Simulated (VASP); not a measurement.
Input of a VASP 6.6.1 run:

Contents of INCAR:

```
PREC = Accurate ; ENCUT = 520
EDIFF = 1E-6 ; ISMEAR = 0
SIGMA = 0.1 ; LREAL = F
LASPH = T ; NELM = 100
ALGO = Normal ; ISIF = 2
LWAVE = F ; LCHARG = F
GGA = PS ; NBANDS = 16
```

File KPOINTS:

```
regular mesh
0
Gamma
  6 6 4
```

POSCAR

```
MgAl2C2
1.0
    3.3763134993      0.0000000000      0.0000000000
   -1.6881567497      2.9239732615      0.0000000000
    0.0000000000      0.0000000000      5.7678538772
Mg Al C
1 2 2
Direct
    0.0000000000      0.0000000000      0.0000000000
    0.3333333333      0.6666666667      0.3501554211
    0.6666666667      0.3333333333      0.6498445789
    0.3333333333      0.6666666667      0.7308728785
    0.6666666667      0.3333333333      0.2691271215
```

Potentials or basis: VASP PAW PBE potentials, release 64 (Mg, Al, C).

Command:

```sh
$ cat potpaw_PBE.64/Mg/POTCAR potpaw_PBE.64/Al/POTCAR potpaw_PBE.64/C/POTCAR > POTCAR
$ mpirun -np 1 vasp_std > vasp.out
```

(1) What does it give for the pressure?

(2) Predict the band gap on the k mesh.

(3) What does it give for the largest force?

## Answers

(1) 0.0 GPa.

(2) 1.78 eV, indirect (least direct gap 2.98 eV).

(3) 0.023 eV/Å.

Caveat: the PAW data sets were made with another functional, which shifts forces and pressure a little.

The PBEsol single point behind this (5 atoms in its input) took 11 s (wall time) on one MPI rank of Intel Xeon 6975P-C (Granite Rapids). The host was shared, so the time is rough.
